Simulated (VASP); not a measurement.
# LaCrGe3 (P6_3/mmc) in VASP: single point with LDA

Aim: the single point of LaCrGe3 with LDA.

Program: VASP 6.6.1. These are calculated values, not measurements. Logs are shortened: lines on timing, memory, paths and dates and some standing lists are left out, and cuts for length are marked.

## 1. Starting point

Symmetry: P6_3/mmc, No. 194, hexagonal system. Conventional cell: a = 6.200 Å, b = 6.200 Å, c = 5.766 Å, α = 90.00°, β = 90.00°, γ = 120.00°. Around La (site symmetry -6m2) lie 12 Ge at 3.11 to 3.25 Å. Cr (site symmetry -3m) has 6 Ge at 2.53 Å and 2 Cr at 2.88 Å as nearest neighbours. Ge (site symmetry mm2) is surrounded by 2 Cr at 2.53 Å and 2 Ge at 2.60 Å.

## 2. Single point, LDA, collinear spin, typed start

INCAR

```
  PREC = Accurate
  ENCUT = 520
  EDIFF = 1E-7
  ISMEAR = -1
  SIGMA = 0.05
  LREAL = F
  LASPH = T
  NELM = 150
  ALGO = Normal
  ISIF = 2
  LWAVE = F
  LCHARG = F
  ISPIN = 2
  MAGMOM = 0 0 2.5 2.5 0 0 0 0 0 0
  LORBIT = 11
  LMAXMIX = 6
  NBANDS = 80
  KPAR = 4
```

KPOINTS

```
regular mesh
0
Gamma
  6 6 6
```

POSCAR

```
LaCrGe3
1.0
    6.2004000000      0.0000000000      0.0000000000
   -3.1002000000      5.3697039136      0.0000000000
    0.0000000000      0.0000000000      5.7660000000
La Cr Ge
2 2 6
Direct
    0.3333333333      0.6666666667      0.7500000000
    0.6666666667      0.3333333333      0.2500000000
    0.0000000000      0.0000000000      0.0000000000
    0.0000000000      0.0000000000      0.5000000000
    0.1933500000      0.3867000000      0.2500000000
    0.8066500000      0.1933500000      0.7500000000
    0.6133000000      0.8066500000      0.2500000000
    0.8066500000      0.6133000000      0.7500000000
    0.1933500000      0.8066500000      0.2500000000
    0.3867000000      0.1933500000      0.7500000000
```

Potentials or basis: VASP PAW LDA potentials, release 64 (La, Cr_pv, Ge_d).

Started as:

```sh
$ cat potpaw_LDA.64/La/POTCAR potpaw_LDA.64/Cr_pv/POTCAR potpaw_LDA.64/Ge_d/POTCAR > POTCAR
$ mpirun -np 4 vasp_std > vasp.out
```

OUTCAR:

```text
PREC = Accurate
   ENCUT = 520
   EDIFF = 1E-7
   ISMEAR = -1
   LREAL = F
   LASPH = T
   NELM = 150
   ISIF = 2
   ISPIN = 2
   LORBIT = 11

 ion  position               nearest neighbor table
   1  0.333  0.667  0.750-  10 3.11   8 3.11   6 3.11   6 3.11  10 3.11   8 3.11   9 3.25   9 3.25
                             5 3.25   5 3.25   7 3.25   7 3.25
   2  0.667  0.333  0.250-   7 3.11   5 3.11   9 3.11   9 3.11   7 3.11   5 3.11   6 3.25   6 3.25
                             8 3.25   8 3.25  10 3.25  10 3.25
   3  0.000  0.000  0.000-   5 2.53   8 2.53   7 2.53  10 2.53   9 2.53   6 2.53   4 2.88   4 2.88

   4  0.000  0.000  0.500-   5 2.53   8 2.53   7 2.53  10 2.53   9 2.53   6 2.53   3 2.88   3 2.88

   5  0.193  0.387  0.250-   3 2.53   4 2.53   7 2.60   9 2.60   2 3.11   2 3.11   1 3.25   1 3.25
[... 7 lines left out ...]
   9  0.193  0.807  0.250-   3 2.53   4 2.53   5 2.60   7 2.60   2 3.11   2 3.11   1 3.25   1 3.25

  10  0.387  0.193  0.750-   3 2.53   4 2.53   8 2.60   6 2.60   1 3.11   1 3.11   2 3.25   2 3.25

  LATTYP: Found a hexagonal cell.
 ALAT       =     6.2004000000
 C/A-ratio  =     0.9299400039

  Lattice vectors:

 A1 = (   6.2004000000,   0.0000000000,   0.0000000000)
 A2 = (  -3.1002000000,   5.3697039136,   0.0000000000)
 A3 = (   0.0000000000,   0.0000000000,   5.7660000000)

Analysis of symmetry for initial positions (statically):
=====================================================================
 Subroutine PRICEL returns:
 Original cell was already a primitive cell.

 Routine SETGRP: Setting up the symmetry group for a
 hexagonal supercell.

 Subroutine GETGRP returns: Found 24 space group operations
 (whereof 12 operations were pure point group operations)
 out of a pool of 24 trial point group operations.

The static configuration has the point symmetry D_3d.
 The point group associated with its full space group is D_6h.

Analysis of symmetry for dynamics (positions and initial velocities):
=====================================================================
 Subroutine PRICEL returns:
 Original cell was already a primitive cell.

 Routine SETGRP: Setting up the symmetry group for a
 hexagonal supercell.

 Subroutine GETGRP returns: Found 24 space group operations
 (whereof 12 operations were pure point group operations)
 out of a pool of 24 trial point group operations.

The dynamic configuration has the point symmetry D_3d.
 The point group associated with its full space group is D_6h.

Analysis of structural, dynamic, and magnetic symmetry:
=====================================================================
 Subroutine PRICEL returns:
 Original cell was already a primitive cell.

 Routine SETGRP: Setting up the symmetry group for a
 hexagonal supercell.

 Subroutine GETGRP returns: Found 24 space group operations
 (whereof 12 operations were pure point group operations)
 out of a pool of 24 trial point group operations.

The overall configuration has the point symmetry D_3d.
 The point group associated with its full space group is D_6h.

 Subroutine INISYM returns: Found 24 space group operations
 (whereof 12 operations are pure point group operations),
 and found     1 'primitive' translations

----------------------------------------------------------------------------------------

                                     Primitive cell

  volume of cell :     191.9750

  direct lattice vectors                    reciprocal lattice vectors
     6.200400000  0.000000000  0.000000000     0.161279917  0.093115004  0.000000000
    -3.100200000  5.369703914  0.000000000     0.000000000  0.186230007  0.000000000
     0.000000000  0.000000000  5.766000000     0.000000000  0.000000000  0.173430454

  length of vectors
     6.200400000  6.200400000  5.766000000     0.186230007  0.186230007  0.173430454

  position of ions in fractional coordinates (direct lattice)
     0.333333333  0.666666667  0.750000000
     0.666666667  0.333333333  0.250000000
     0.000000000  0.000000000  0.000000000
     0.000000000  0.000000000  0.500000000
     0.193350000  0.386700000  0.250000000
     0.806650000  0.193350000  0.750000000
     0.613300000  0.806650000  0.250000000
     0.806650000  0.613300000  0.750000000
     0.193350000  0.806650000  0.250000000
     0.386700000  0.193350000  0.750000000

  ion indices of the primitive-cell ions
   primitive index   ion index
                 1           1
                 2           2
                 3           3
                 4           4
                 5           5
                 6           6
                 7           7
                 8           8
                 9           9
                10          10

----------------------------------------------------------------------------------------

 KPOINTS: regular mesh

Automatic generation of k-mesh.
 Grid dimensions read from file:
 generate k-points for:    6    6    6

 Generating k-lattice:

  Cartesian coordinates                     Fractional coordinates (reciprocal lattice)
     0.026879986  0.015519167  0.000000000     0.166666667  0.000000000  0.000000000
     0.000000000  0.031038335  0.000000000     0.000000000  0.166666667  0.000000000
     0.000000000  0.000000000  0.028905076     0.000000000  0.000000000  0.166666667

  Length of vectors
     0.031038335  0.031038335  0.028905076

  Shift w.r.t. Gamma in fractional coordinates (k-lattice)
     0.000000000  0.000000000  0.000000000

 Subroutine IBZKPT returns following result:
 ===========================================

 Found     28 irreducible k-points:

 Following reciprocal coordinates:
            Coordinates               Weight
  0.000000  0.000000  0.000000      1.000000
  0.166667  0.000000  0.000000      6.000000
  0.333333  0.000000  0.000000      6.000000
  0.500000  0.000000  0.000000      3.000000
  0.166667  0.166667  0.000000      6.000000
  0.333333  0.166667  0.000000     12.000000
[... 16 lines left out ...]
  0.166667  0.000000  0.500000      6.000000
  0.333333  0.000000  0.500000      6.000000
 [... further k-points ...]
   k-points           NKPTS =     28   k-points in BZ     NKDIM =     28   number of bands    NBANDS=     80
   number of dos      NEDOS =    301   number of ions     NIONS =     10
   total plane-waves  NPLWV = 110592
   dimension x,y,z NGX =    48 NGY =   48 NGZ =   48
   dimension x,y,z NGXF=    96 NGYF=   96 NGZF=   96
   ions per type =               2   2   6
   NGX,Y,Z   is equivalent  to a cutoff of  12.87, 12.87, 13.84 a.u.
   NGXF,Y,Z  is equivalent  to a cutoff of  25.74, 25.74, 27.68 a.u.
 SYSTEM =  unknown system
   PREC   = accura    normal or accurate (medium, high low for compatibility)
   ISTART =      0    job   : 0-new  1-cont  2-samecut
   ICHARG =      2    charge: 1-file 2-atom 10-const
   ISPIN  =      2    spin polarized calculation?
   LNONCOLLINEAR =      F non collinear calculations
   LSORBIT =      F    spin-orbit coupling
   LASPH  =      T    aspherical Exc in radial PAW
   ENCUT  =  520.0 eV  38.22 Ry    6.18 a.u.  11.53 11.53 10.72*2*pi/ulx,y,z
   NELM   =    150;   NELMIN=  2; NELMDL= -5     # of ELM steps
   EDIFF  = 0.1E-06   stopping-criterion for ELM
   LREAL  =      F    real-space projection
   EDIFFG = 0.1E-05   stopping-criterion for IOM
   NSW    =      0    number of steps for IOM
   IBRION =     -1    ionic relax: 0-MD 1-quasi-New 2-CG
   NFREE  =      0    steps in history (QN), initial steepest desc. (CG)
   ISIF   =      2    stress and relaxation
   ISYM   =      2    0-nonsym 1-usesym 2-fastsym
   POTIM  = 0.5000    time-step for ionic-motion
   TEBEG  =    0.0;   TEEND  =   0.0 temperature during run
   PSTRESS=    0.0 pullay stress
   NELECT =     130.0000    total number of electrons
   NUPDOWN=      -1.0000    fix difference up-down
   EMIN   =  10.00;   EMAX   =-10.00  energy-range for DOS
   EFERMI =   0.00;   METHOD = LEGACY
   ISMEAR =    -1;   SIGMA  =   0.05  broadening in eV -4-tet -1-fermi 0-gaus
   EFERMI_NEDOS =   21; number of points for ismear=-14 and -15
   IALGO  =     38    algorithm
   IMIX   =      4    mixing-type and parameters
     AMIX     =   0.40;   BMIX     =  1.00
     AMIX_MAG =   1.60;   BMIX_MAG =  1.00
  volume/ion in A,a.u.               =      19.20       129.55
  Fermi-wavevector in a.u.,A,eV,Ry     =   1.437610  2.716689 28.119463  2.066722
  Thomas-Fermi vector in A             =   2.556669
   LORBIT       =     11    0 simple, 1 ext, 2 COOP (PROOUT), +10 PAW based schemes
   GGA     = CA    functional components
   LHFCALC =     F    Hartree Fock is set to
   AEXX    =    0.0000 exact exchange contribution
   IVDW    =     0    specifies the selected vdW correction
   LEPSILON=     F    determine dielectric tensor
   LRPA    =     F    only Hartree local field effects (RPA)
 spin polarized calculation
  energy-cutoff  :      520.00
  volume of cell :      191.98
 maximum number of plane-waves:      5230
 NGX is ok and might be reduce to    48
   NGX = 23   NGY = 23   NGZ = 21

 number of electron     130.0000005 magnetization       2.4989543

 Free energy of the ion-electron system (eV)
  ---------------------------------------------------
  ext. energy  EPLUGINS =         0.00000000
  ---------------------------------------------------
  free energy    TOTEN  =       -68.31690109 eV

  energy without entropy =      -68.28150468  energy(sigma->0) =      -68.29920288

 E-fermi :   8.3271     XC(G=0): -11.6598

 val. band max:        8.3267971227   @ k =   0.5000   0.0000   0.3333
 cond. band min:       8.3312243392   @ k =   0.0000   0.0000   0.1667
 fundamental gap:      0.0044272165
 Fermi energy:         8.3270935919

 spin component 1

 k-point     1 :       0.0000    0.0000    0.0000
  band No.  band energies     occupation
      1     -34.8491      1.00000
      2     -34.7871      1.00000
      3     -34.7871      1.00000
      4     -34.7707      1.00000
      5     -34.7707      1.00000
      6     -34.6982      1.00000
[... 1909 lines left out ...]
     76      10.1634      0.00000
     77      10.3793      0.00000

 [... further k-points ...]

 spin component 2

 k-point     1 :       0.0000    0.0000    0.0000
  band No.  band energies     occupation
      1     -33.5704      1.00000
      2     -33.5015      1.00000
      3     -33.5015      1.00000
      4     -33.4837      1.00000
      5     -33.4837      1.00000
      6     -33.4093      1.00000
[... 1909 lines left out ...]
     76      10.2293      0.00000
     77      10.4201      0.00000

 [... further k-points ...]

 [bands above 77 left out]

------------------------ aborting loop because EDIFF is reached ----------------------------------------

  FORCE on cell =-STRESS in cart. coord.  units (eV):
  Direction    XX          YY          ZZ          XY          YZ          ZX
  --------------------------------------------------------------------------------------
  -------------------------------------------------------------------------------------
  Total       -8.4748227     -8.4748227     -8.1842708      0.0000000      0.0000000      0.0000000
  in kB      -70.7288369    -70.7288369    -68.3039607      0.0000000      0.0000000      0.0000000
  external PRESSURE =     -69.9205448 kB  Pullay stress =       0.0000000 kB

 VOLUME and BASIS-vectors are now :
 -----------------------------------------------------------------------------
  energy-cutoff  :      520.00
  volume of cell :      191.98
      direct lattice vectors                 reciprocal lattice vectors
     6.200400000  0.000000000  0.000000000     0.161279917  0.093115004  0.000000000
    -3.100200000  5.369703914  0.000000000     0.000000000  0.186230007  0.000000000
     0.000000000  0.000000000  5.766000000     0.000000000  0.000000000  0.173430454

 POSITION                                       TOTAL-FORCE (eV/Angst)
 -----------------------------------------------------------------------------------
     -0.00000      3.57980      4.32450        -0.000000     -0.000000      0.000000
      3.10020      1.78990      1.44150        -0.000000      0.000000      0.000000
      0.00000      0.00000      0.00000        -0.000000      0.000000      0.000000
      0.00000      0.00000      2.88300        -0.000000      0.000000      0.000000
      0.00000      2.07646      1.44150        -0.000000     -0.472205      0.000000
      4.40213      1.03823      4.32450         0.408942     -0.236103      0.000000
      1.30193      4.33147      1.44150         0.408942      0.236103     -0.000000
      3.10020      3.29324      4.32450        -0.000000      0.472205     -0.000000
     -1.30193      4.33147      1.44150        -0.408942      0.236103     -0.000000
      1.79827      1.03823      4.32450        -0.408942     -0.236103      0.000000
 -----------------------------------------------------------------------------------
    total drift:                               -0.000000      0.000000      0.000000

  FREE ENERGIE OF THE ION-ELECTRON SYSTEM (eV)
  ---------------------------------------------------
  free  energy   TOTEN  =       -68.3169010876 eV

  energy  without entropy=      -68.2815046773  energy(sigma->0) =      -68.29920288

 total charge

# of ion       s       p       d       f       tot
--------------------------------------------------
    1        2.022   5.624   0.764   0.211   8.620
    2        2.022   5.624   0.764   0.211   8.620
    3        0.273   6.256   4.275   0.000  10.803
    4        0.273   6.256   4.275   0.000  10.803
    5        1.158   1.232  10.029   0.000  12.420
    6        1.158   1.232  10.029   0.000  12.420
    7        1.158   1.232  10.029   0.000  12.420
    8        1.158   1.232  10.029   0.000  12.420
    9        1.158   1.232  10.029   0.000  12.420
   10        1.158   1.232  10.029   0.000  12.420
--------------------------------------------------
tot         11.539  31.151  70.254   0.423 113.367

 magnetization (x)

# of ion       s       p       d       f       tot
--------------------------------------------------
    1       -0.002  -0.003  -0.029  -0.011  -0.046
    2       -0.002  -0.003  -0.029  -0.011  -0.046
    3        0.008   0.011   1.374   0.000   1.392
    4        0.008   0.011   1.374   0.000   1.392
    5       -0.007  -0.026   0.004   0.000  -0.030
    6       -0.007  -0.026   0.004   0.000  -0.030
    7       -0.007  -0.026   0.004   0.000  -0.030
    8       -0.007  -0.026   0.004   0.000  -0.030
    9       -0.007  -0.026   0.004   0.000  -0.030
   10       -0.007  -0.026   0.004   0.000  -0.030
--------------------------------------------------
tot         -0.031  -0.143   2.711  -0.023   2.514
```

It took 3.3 min on 4 MPI ranks of Intel Xeon 6975P-C (Granite Rapids), shared host; peak memory 0.71 GiB.

What came out:

```
Free energy                                           : -68.3169 eV
Pressure                                              : -7.0 GPa
Largest force                                         : 0.472 eV/Å
Band gap on the k mesh                                : none (metal or under the smearing width)
Net moment                                            : 2.50 μB per cell
Site moments                                          : La -0.05; Cr +1.39; Ge -0.03 μB
Valence electrons inside the program's atomic spheres : La 8.62; Cr 10.80; Ge 12.42
```

Forces on the atoms (eV/Å):
```
La   0.000  0.000  0.000
La   0.000  0.000  0.000
Cr   0.000  0.000  0.000
Cr   0.000  0.000  0.000
Ge   0.000 -0.472  0.000
Ge   0.409 -0.236  0.000
Ge   0.409  0.236  0.000
Ge   0.000  0.472  0.000
Ge  -0.409  0.236  0.000
Ge  -0.409 -0.236  0.000
```

Stress tensor (GPa, compression positive):
```
-7.07  0.00  0.00
 0.00 -7.07  0.00
 0.00  0.00 -6.83
```

The run has no spin-orbit coupling, so splittings on La are missing.
